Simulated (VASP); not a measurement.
A run of VASP 6.6.1:

Contents of INCAR:

```
PREC = Accurate ; ENCUT = 520
EDIFF = 1E-6 ; ISMEAR = 0
SIGMA = 0.01 ; LREAL = F
LASPH = T ; NELM = 100
ALGO = Fast ; ISIF = 2
LWAVE = F ; LCHARG = F
GGA = PE ; NBANDS = 53
```

The input KPOINTS:

```
Automatic mesh
0
Gamma
  4 4 4
```

The input POSCAR:

```
Cs2YInF6
1.0
    0.0000000000      4.8766270000      4.8766270000
    4.8766270000      0.0000000000      4.8766270000
    4.8766270000      4.8766270000      0.0000000000
Cs Y In F
2 1 1 6
Direct
    0.7500000000      0.7500000000      0.7500000000
    0.2500000000      0.2500000000      0.2500000000
    0.0000000000      0.0000000000      0.0000000000
    0.5000000000      0.5000000000      0.5000000000
    0.7748440000      0.2251560000      0.2251560000
    0.2251560000      0.2251560000      0.7748440000
    0.2251560000      0.7748440000      0.7748440000
    0.2251560000      0.7748440000      0.2251560000
    0.7748440000      0.2251560000      0.7748440000
    0.7748440000      0.7748440000      0.2251560000
```

Potentials or basis: VASP PAW PBE potentials, release 64 (Cs_sv, Y_sv, In_d, F).

Command:

```console
$ cat potpaw_PBE.64/Cs_sv/POTCAR potpaw_PBE.64/Y_sv/POTCAR potpaw_PBE.64/In_d/POTCAR potpaw_PBE.64/F/POTCAR > POTCAR
$ mpirun -np 1 vasp_std > vasp.out
```

Hardware: 1 thread of AMD EPYC 7R13 Processor (Zen 3), on a shared host.

Q: How long does it take, and how much memory?

A: It took 7 min on 1 thread of AMD EPYC 7R13 Processor (Zen 3), with other jobs on the host, peak memory 0.44 GiB. Counts: scf iterations 36, k points 8.
